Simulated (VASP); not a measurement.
# TiRe (Pmmm) in VASP: a series of runs

TiRe is run at these levels: r2SCAN; tasks: single point.

All numbers are computed with VASP 6.6.1; they aren't measurements. Logs are shortened: lines on timing, memory, paths and dates and some standing lists are left out, and cuts for length are marked.

## 1. The cell of the first run

It takes space group Pmmm (No. 47, orthorhombic). The conventional cell has a = 3.040 Å, b = 3.118 Å, c = 3.196 Å, α = 90.00°, β = 90.00°, γ = 90.00°. Within 3.6 Å of Ti (site symmetry mmm) lie 8 Re at 2.70 Å and 6 Ti at 3.04 to 3.20 Å. Within 3.6 Å of Re (site symmetry mmm) lie 8 Ti at 2.70 Å and 6 Re at 3.04 to 3.20 Å.

## 2. Single point, r2SCAN (strain +0.0250 x Voigt [1, -1, 0, 0, 0, 0])

POSCAR reads:

```
TiRe
1.0
    3.1959500000      0.0000000000      0.0000000000
    0.0000000000      3.0400500000      0.0000000000
    0.0000000000      0.0000000000      3.1180000000
Ti Re
1 1
Direct
    0.5000000000      0.5000000000      0.5000000000
    0.0000000000      0.0000000000      0.0000000000
```

INCAR.step1 reads:

```
  PREC = Accurate
  ENCUT = 520
  ISMEAR = 0
  SIGMA = 0.15
  LREAL = F
  LASPH = T
  NELM = 80
  NBANDS = 16
  GGA = PE
  ALGO = Normal
  EDIFF = 1E-4
  LWAVE = T
  LCHARG = F
```

INCAR.step2 reads:

```
  PREC = Accurate
  ENCUT = 520
  EDIFF = 1E-6
  ISMEAR = 0
  SIGMA = 0.15
  LREAL = F
  LASPH = T
  NELM = 80
  ALGO = Normal
  ISIF = 2
  LWAVE = F
  LCHARG = F
  METAGGA = R2SCAN
  LMIXTAU = T
  NBANDS = 16
  ISTART = 1
```

KPOINTS reads:

```
Automatic mesh
0
Gamma
  16 16 16
```

Potentials or basis: VASP PAW PBE potentials, release 64 (Ti_sv, Re).

Run with:

```bash
$ cat potpaw_PBE.64/Ti_sv/POTCAR potpaw_PBE.64/Re/POTCAR > POTCAR
$ cp INCAR.step1 INCAR
$ mpirun -np 1 vasp_std > vasp.out
$ cp INCAR.step2 INCAR
$ mpirun -np 1 vasp_std > vasp.out
```

OUTCAR:

```text
PREC = Accurate
   ENCUT = 520
   EDIFF = 1E-6
   ISMEAR = 0
   LREAL = F
   LASPH = T
   NELM = 80
   ISIF = 2
   METAGGA = R2SCAN
   ISTART = 1

 ion  position               nearest neighbor table
   1  0.500  0.500  0.500-   2 2.70   2 2.70   2 2.70   2 2.70   2 2.70   2 2.70   2 2.70   2 2.70

   2  0.000  0.000  0.000-   1 2.70   1 2.70   1 2.70   1 2.70   1 2.70   1 2.70   1 2.70   1 2.70

  LATTYP: Found a simple orthorhombic cell.
 ALAT       =     3.0400500000
 B/A-ratio  =     1.0256410256
 C/A-ratio  =     1.0512820513

  Lattice vectors:

 A1 = (   0.0000000000,   3.0400500000,   0.0000000000)
 A2 = (   0.0000000000,   0.0000000000,   3.1180000000)
 A3 = (   3.1959500000,   0.0000000000,   0.0000000000)

Analysis of symmetry for initial positions (statically):
=====================================================================
 Subroutine PRICEL returns:
 Original cell was already a primitive cell.

 Routine SETGRP: Setting up the symmetry group for a
 simple orthorhombic supercell.

 Subroutine GETGRP returns: Found  8 space group operations
 (whereof  8 operations were pure point group operations)
 out of a pool of  8 trial point group operations.

The static configuration has the point symmetry D_2h.

Analysis of symmetry for dynamics (positions and initial velocities):
=====================================================================
 Subroutine PRICEL returns:
 Original cell was already a primitive cell.

 Routine SETGRP: Setting up the symmetry group for a
 simple orthorhombic supercell.

 Subroutine GETGRP returns: Found  8 space group operations
 (whereof  8 operations were pure point group operations)
 out of a pool of  8 trial point group operations.

The dynamic configuration has the point symmetry D_2h.

 Subroutine INISYM returns: Found  8 space group operations
 (whereof  8 operations are pure point group operations),
 and found     1 'primitive' translations

----------------------------------------------------------------------------------------

                                     Primitive cell

  volume of cell :      30.2940

  direct lattice vectors                    reciprocal lattice vectors
     3.195950000  0.000000000  0.000000000     0.312896009  0.000000000  0.000000000
     0.000000000  3.040050000  0.000000000     0.000000000  0.328941958  0.000000000
     0.000000000  0.000000000  3.118000000     0.000000000  0.000000000  0.320718409

  length of vectors
[... 81 lines left out ...]
   NELM   =     80;   NELMIN=  2; NELMDL=  0     # of ELM steps
   EDIFF  = 0.1E-05   stopping-criterion for ELM
   LREAL  =      F    real-space projection
   EDIFFG = 0.1E-04   stopping-criterion for IOM
   NSW    =      0    number of steps for IOM
   IBRION =     -1    ionic relax: 0-MD 1-quasi-New 2-CG
   NFREE  =      0    steps in history (QN), initial steepest desc. (CG)
   ISIF   =      2    stress and relaxation
   ISYM   =      2    0-nonsym 1-usesym 2-fastsym
   POTIM  = 0.5000    time-step for ionic-motion
   TEBEG  =    0.0;   TEEND  =   0.0 temperature during run
   PSTRESS=    0.0 pullay stress
   NELECT =      19.0000    total number of electrons
   NUPDOWN=      -1.0000    fix difference up-down
   EMIN   =  10.00;   EMAX   =-10.00  energy-range for DOS
   EFERMI =   0.00;   METHOD = LEGACY
   ISMEAR =     0;   SIGMA  =   0.15  broadening in eV -4-tet -1-fermi 0-gaus
   EFERMI_NEDOS =   21; number of points for ismear=-14 and -15
   IALGO  =     38    algorithm
   IMIX   =      4    mixing-type and parameters
     AMIX     =   0.40;   BMIX     =  1.00
     AMIX_MAG =   1.60;   BMIX_MAG =  1.00
  volume/ion in A,a.u.               =      15.15       102.22
  Fermi-wavevector in a.u.,A,eV,Ry     =   1.401330  2.648130 26.718112  1.963726
  Thomas-Fermi vector in A             =   2.524202
   LORBIT       =      0    0 simple, 1 ext, 2 COOP (PROOUT), +10 PAW based schemes
   METAGGA = R2SCAN    functional components
   LHFCALC =     F    Hartree Fock is set to
   AEXX    =    0.0000 exact exchange contribution
   IVDW    =     0    specifies the selected vdW correction
   LEPSILON=     F    determine dielectric tensor
   LRPA    =     F    only Hartree local field effects (RPA)
 non-spin polarized calculation
 Gauss-broadening in eV      SIGMA  =   0.15
  energy-cutoff  :      520.00
  volume of cell :       30.29
 maximum number of plane-waves:       834
 NGX is ok and might be reduce to    24
   NGX = 11   NGY = 11   NGZ = 11

 number of electron      18.9999998 magnetization

 Free energy of the ion-electron system (eV)
  ---------------------------------------------------
  ext. energy  EPLUGINS =         0.00000000
  ---------------------------------------------------
  free energy    TOTEN  =       -66.28192205 eV

  energy without entropy =      -66.26459734  energy(sigma->0) =      -66.27325969

 E-fermi :   8.0339     XC(G=0): -13.9887

 val. band max:        8.0334443582   @ k =   0.1250   0.4375   0.0625
 cond. band min:       8.0347922554   @ k =   0.3125   0.0000   0.4375
 fundamental gap:      0.0013478972
 Fermi energy:         8.0339028021

 k-point     1 :       0.0000    0.0000    0.0000
  band No.  band energies     occupation
      1     -50.3649      2.00000
      2     -25.5148      2.00000
      3     -25.4917      2.00000
      4     -25.4619      2.00000
      5       0.0038      2.00000
      6       3.7365      2.00000
[... 433 lines left out ...]
      3     -25.4980      2.00000
      4     -25.4885      2.00000
      5       2.0829      2.00000
      6       4.8141      2.00000
[... 8 lines left out ...]
     15      12.5564      0.00000
     16      14.0568      0.00000

 [... further k-points ...]

------------------------ aborting loop because EDIFF is reached ----------------------------------------

  FORCE on cell =-STRESS in cart. coord.  units (eV):
  Direction    XX          YY          ZZ          XY          YZ          ZX
  --------------------------------------------------------------------------------------
  -------------------------------------------------------------------------------------
  Total       -1.2888982      0.4551965     -0.4592850      0.0000000      0.0000000      0.0000000
  in kB      -68.1667193     24.0742455    -24.2904772      0.0000000      0.0000000      0.0000000
  external PRESSURE =     -22.7943170 kB  Pullay stress =       0.0000000 kB

 VOLUME and BASIS-vectors are now :
 -----------------------------------------------------------------------------
  energy-cutoff  :      520.00
  volume of cell :       30.29
      direct lattice vectors                 reciprocal lattice vectors
     3.195950000  0.000000000  0.000000000     0.312896009  0.000000000  0.000000000
     0.000000000  3.040050000  0.000000000     0.000000000  0.328941958  0.000000000
     0.000000000  0.000000000  3.118000000     0.000000000  0.000000000  0.320718409

 POSITION                                       TOTAL-FORCE (eV/Angst)
 -----------------------------------------------------------------------------------
      1.59797      1.52002      1.55900         0.000000      0.000000      0.000000
      0.00000      0.00000      0.00000         0.000000      0.000000      0.000000
 -----------------------------------------------------------------------------------
    total drift:                                0.000000      0.000000     -0.000000

  FREE ENERGIE OF THE ION-ELECTRON SYSTEM (eV)
  ---------------------------------------------------
  free  energy   TOTEN  =       -66.2819220496 eV

  energy  without entropy=      -66.2645973375  energy(sigma->0) =      -66.27325969
```

OSZICAR.step1:

```text
N       E                     dE             d eps       ncg     rms          rms(c)
DAV:   1     0.126277020906E+03    0.12628E+03   -0.99736E+03 35000   0.147E+03
DAV:   2    -0.129247340276E+02   -0.13920E+03   -0.13464E+03 37360   0.520E+02
DAV:   3    -0.218836428832E+02   -0.89589E+01   -0.88667E+01 36768   0.880E+01
DAV:   4    -0.227274511226E+02   -0.84381E+00   -0.83966E+00 31768   0.176E+01
DAV:   5    -0.228171244622E+02   -0.89673E-01   -0.89648E-01 37344   0.609E+00    0.264E+01
DAV:   6    -0.216564103320E+02    0.11607E+01   -0.80999E+00 38680   0.306E+01    0.141E+01
DAV:   7    -0.213848072421E+02    0.27160E+00   -0.56354E+00 43584   0.347E+01    0.470E+00
DAV:   8    -0.210316475907E+02    0.35316E+00   -0.13280E+00 41040   0.126E+01    0.129E+00
DAV:   9    -0.210327461866E+02   -0.10986E-02   -0.61727E-02 36752   0.350E+00    0.898E-01
DAV:  10    -0.210317027452E+02    0.10434E-02   -0.76159E-03 37960   0.118E+00    0.121E-01
DAV:  11    -0.210319354631E+02   -0.23272E-03   -0.70663E-04 31144   0.296E-01    0.107E-01
DAV:  12    -0.210317666553E+02    0.16881E-03   -0.37559E-04 22288   0.198E-01    0.297E-02
DAV:  13    -0.210317675425E+02   -0.88725E-06   -0.24302E-05 12216   0.184E-01
   1 F= -.21031768E+02 E0= -.21022984E+02  d E =-.175661E-01
```

Wall time 6 min (1 thread of Intel Xeon 6975P-C (Granite Rapids), shared host); peak memory 0.47 GiB.

Results:

```
Free energy            : -66.2819 eV
Pressure               : -2.3 GPa
Band gap on the k mesh : zero (an odd number of electrons rules out a gap without spin polarisation)
```

Stress tensor (GPa, compression positive):
```
-6.82  0.00  0.00
 0.00  2.41  0.00
 0.00  0.00 -2.43
```

Caveat: the cell differs from its parent crystal (strain +0.0250 x Voigt [1, -1, 0, 0, 0, 0]); the stress differs along the axes, from -7 to 2 GPa; the PAW data sets were made with another functional, which shifts forces and pressure a little; spin-orbit coupling is left out, which moves the levels of the heavy elements.

## 3. Single point, r2SCAN (strain +0.0100 x Voigt [1, -1, 0, 0, 0, 0])

POSCAR reads:

```
TiRe
1.0
    3.1491800000      0.0000000000      0.0000000000
    0.0000000000      3.0868200000      0.0000000000
    0.0000000000      0.0000000000      3.1180000000
Ti Re
1 1
Direct
    0.5000000000      0.5000000000      0.5000000000
    0.0000000000      0.0000000000      0.0000000000
```

INCAR.step1 reads:

```
  ALGO = Normal
  EDIFF = 1E-4
  ENCUT = 520
  GGA = PE
  ISMEAR = 0
  LASPH = T
  LCHARG = F
  LREAL = F
  LWAVE = T
  NBANDS = 16
  NELM = 80
  PREC = Accurate
  SIGMA = 0.15
```

INCAR.step2 reads:

```
  ALGO = Normal
  EDIFF = 1E-6
  ENCUT = 520
  ISIF = 2
  ISMEAR = 0
  ISTART = 1
  LASPH = T
  LCHARG = T
  LELF = T
  LMIXTAU = T
  LREAL = F
  LVHAR = T
  LWAVE = F
  METAGGA = R2SCAN
  NBANDS = 16
  NELM = 80
  PREC = Accurate
  SIGMA = 0.15
```

KPOINTS reads:

```
k-points
0
Gamma
  16 16 16
```

Potentials or basis: VASP PAW PBE potentials, release 64 (Ti_sv, Re).

Run with:

```bash
$ cat potpaw_PBE.64/Ti_sv/POTCAR potpaw_PBE.64/Re/POTCAR > POTCAR
$ cp INCAR.step1 INCAR
$ mpirun -np 1 vasp_std > vasp.out
$ cp INCAR.step2 INCAR
$ mpirun -np 1 vasp_std > vasp.out
```

OUTCAR:

```text
EDIFF = 1E-6
   ENCUT = 520
   ISIF = 2
   ISMEAR = 0
   ISTART = 1
   LASPH = T
   LREAL = F
   METAGGA = R2SCAN
   NELM = 80
   PREC = Accurate

 ion  position               nearest neighbor table
   1  0.500  0.500  0.500-   2 2.70   2 2.70   2 2.70   2 2.70   2 2.70   2 2.70   2 2.70   2 2.70

   2  0.000  0.000  0.000-   1 2.70   1 2.70   1 2.70   1 2.70   1 2.70   1 2.70   1 2.70   1 2.70

  LATTYP: Found a simple orthorhombic cell.
 ALAT       =     3.0868200000
 B/A-ratio  =     1.0101010101
 C/A-ratio  =     1.0202020202

  Lattice vectors:

 A1 = (   0.0000000000,   3.0868200000,   0.0000000000)
 A2 = (   0.0000000000,   0.0000000000,   3.1180000000)
 A3 = (   3.1491800000,   0.0000000000,   0.0000000000)

Analysis of symmetry for initial positions (statically):
=====================================================================
 Subroutine PRICEL returns:
 Original cell was already a primitive cell.

 Routine SETGRP: Setting up the symmetry group for a
 simple orthorhombic supercell.

 Subroutine GETGRP returns: Found  8 space group operations
 (whereof  8 operations were pure point group operations)
 out of a pool of  8 trial point group operations.

The static configuration has the point symmetry D_2h.

Analysis of symmetry for dynamics (positions and initial velocities):
=====================================================================
 Subroutine PRICEL returns:
 Original cell was already a primitive cell.

 Routine SETGRP: Setting up the symmetry group for a
 simple orthorhombic supercell.

 Subroutine GETGRP returns: Found  8 space group operations
 (whereof  8 operations were pure point group operations)
 out of a pool of  8 trial point group operations.

The dynamic configuration has the point symmetry D_2h.
[... 113 lines left out ...]
   EFERMI =   0.00;   METHOD = LEGACY
   ISMEAR =     0;   SIGMA  =   0.15  broadening in eV -4-tet -1-fermi 0-gaus
   EFERMI_NEDOS =   21; number of points for ismear=-14 and -15
   IALGO  =     38    algorithm
   IMIX   =      4    mixing-type and parameters
     AMIX     =   0.40;   BMIX     =  1.00
     AMIX_MAG =   1.60;   BMIX_MAG =  1.00
  volume/ion in A,a.u.               =      15.15       102.27
  Fermi-wavevector in a.u.,A,eV,Ry     =   1.401085  2.647666 26.708759  1.963038
  Thomas-Fermi vector in A             =   2.523981
   LORBIT       =      0    0 simple, 1 ext, 2 COOP (PROOUT), +10 PAW based schemes
   METAGGA = R2SCAN    functional components
   LHFCALC =     F    Hartree Fock is set to
   AEXX    =    0.0000 exact exchange contribution
   IVDW    =     0    specifies the selected vdW correction
   LEPSILON=     F    determine dielectric tensor
   LRPA    =     F    only Hartree local field effects (RPA)
 non-spin polarized calculation
 Gauss-broadening in eV      SIGMA  =   0.15
  energy-cutoff  :      520.00
  volume of cell :       30.31
 maximum number of plane-waves:       844
 NGX is ok and might be reduce to    24
   NGX = 11   NGY = 11   NGZ = 11

 number of electron      18.9999997 magnetization

 Free energy of the ion-electron system (eV)
  ---------------------------------------------------
  ext. energy  EPLUGINS =         0.00000000
  ---------------------------------------------------
  free energy    TOTEN  =       -66.29980813 eV

  energy without entropy =      -66.28264455  energy(sigma->0) =      -66.29122634

 E-fermi :   8.0095     XC(G=0): -13.9853

 val. band max:        8.0061208139   @ k =   0.3125   0.1875   0.5000
 cond. band min:       8.0119119005   @ k =   0.5000   0.3125   0.1875
 fundamental gap:      0.0057910866
 Fermi energy:         8.0094562441

 k-point     1 :       0.0000    0.0000    0.0000
  band No.  band energies     occupation
      1     -50.3693      2.00000
      2     -25.5056      2.00000
      3     -25.4960      2.00000
      4     -25.4851      2.00000
      5       0.0007      2.00000
      6       3.7591      2.00000
[... 433 lines left out ...]
      3     -25.5148      2.00000
      4     -25.4914      2.00000
      5       2.1237      2.00000
      6       4.8383      2.00000
[... 8 lines left out ...]
     15      12.5223      0.00000
     16      14.2818      0.00000

 [... further k-points ...]

------------------------ aborting loop because EDIFF is reached ----------------------------------------

  FORCE on cell =-STRESS in cart. coord.  units (eV):
  Direction    XX          YY          ZZ          XY          YZ          ZX
  --------------------------------------------------------------------------------------
  -------------------------------------------------------------------------------------
  Total       -0.8389466     -0.1588332     -0.5056442      0.0000000      0.0000000      0.0000000
  in kB      -44.3465689     -8.3958919    -26.7282629      0.0000000      0.0000000      0.0000000
  external PRESSURE =     -26.4902412 kB  Pullay stress =       0.0000000 kB

 VOLUME and BASIS-vectors are now :
 -----------------------------------------------------------------------------
  energy-cutoff  :      520.00
  volume of cell :       30.31
      direct lattice vectors                 reciprocal lattice vectors
     3.149180000  0.000000000  0.000000000     0.317542979  0.000000000  0.000000000
     0.000000000  3.086820000  0.000000000     0.000000000  0.323957989  0.000000000
     0.000000000  0.000000000  3.118000000     0.000000000  0.000000000  0.320718409

 POSITION                                       TOTAL-FORCE (eV/Angst)
 -----------------------------------------------------------------------------------
      1.57459      1.54341      1.55900         0.000000      0.000000      0.000000
      0.00000      0.00000      0.00000         0.000000      0.000000      0.000000
 -----------------------------------------------------------------------------------
    total drift:                                0.000000      0.000000     -0.000000

  FREE ENERGIE OF THE ION-ELECTRON SYSTEM (eV)
  ---------------------------------------------------
  free  energy   TOTEN  =       -66.2998081328 eV

  energy  without entropy=      -66.2826445533  energy(sigma->0) =      -66.29122634
```

OSZICAR.step1:

```text
N       E                     dE             d eps       ncg     rms          rms(c)
DAV:   1     0.125951535558E+03    0.12595E+03   -0.10003E+04 35024   0.147E+03
DAV:   2    -0.129608865479E+02   -0.13891E+03   -0.13439E+03 37456   0.521E+02
DAV:   3    -0.218990291355E+02   -0.89381E+01   -0.88493E+01 36712   0.880E+01
DAV:   4    -0.227491373291E+02   -0.85011E+00   -0.84596E+00 31624   0.177E+01
DAV:   5    -0.228354888298E+02   -0.86352E-01   -0.86326E-01 37296   0.599E+00    0.264E+01
DAV:   6    -0.216727674391E+02    0.11627E+01   -0.80913E+00 38768   0.307E+01    0.141E+01
DAV:   7    -0.213944732941E+02    0.27829E+00   -0.55407E+00 43568   0.344E+01    0.468E+00
DAV:   8    -0.210490118161E+02    0.34546E+00   -0.12817E+00 41008   0.124E+01    0.129E+00
DAV:   9    -0.210503136803E+02   -0.13019E-02   -0.58376E-02 36336   0.335E+00    0.838E-01
DAV:  10    -0.210494760812E+02    0.83760E-03   -0.80466E-03 38376   0.116E+00    0.107E-01
DAV:  11    -0.210497138748E+02   -0.23779E-03   -0.94105E-04 32240   0.347E-01    0.112E-01
DAV:  12    -0.210495331940E+02    0.18068E-03   -0.43522E-04 23392   0.223E-01    0.401E-02
DAV:  13    -0.210495345763E+02   -0.13823E-05   -0.25476E-05 12536   0.194E-01
   1 F= -.21049535E+02 E0= -.21040794E+02  d E =-.174816E-01
```

It took 5.6 min on 1 thread of Intel Xeon 6975P-C (Granite Rapids), shared host; peak memory 0.48 GiB.

Results:

* Free energy: -66.2998 eV
* Pressure: -2.6 GPa
* Band gap on the k mesh: zero (an odd number of electrons rules out a gap without spin polarisation)

Stress tensor (GPa, compression positive):
```
-4.43  0.00  0.00
 0.00 -0.84  0.00
 0.00  0.00 -2.67
```

Caveat: the cell differs from its parent crystal (strain +0.0100 x Voigt [1, -1, 0, 0, 0, 0]); the PAW data sets were made with another functional, which shifts forces and pressure a little; spin-orbit coupling is left out, which moves the levels of the heavy elements.
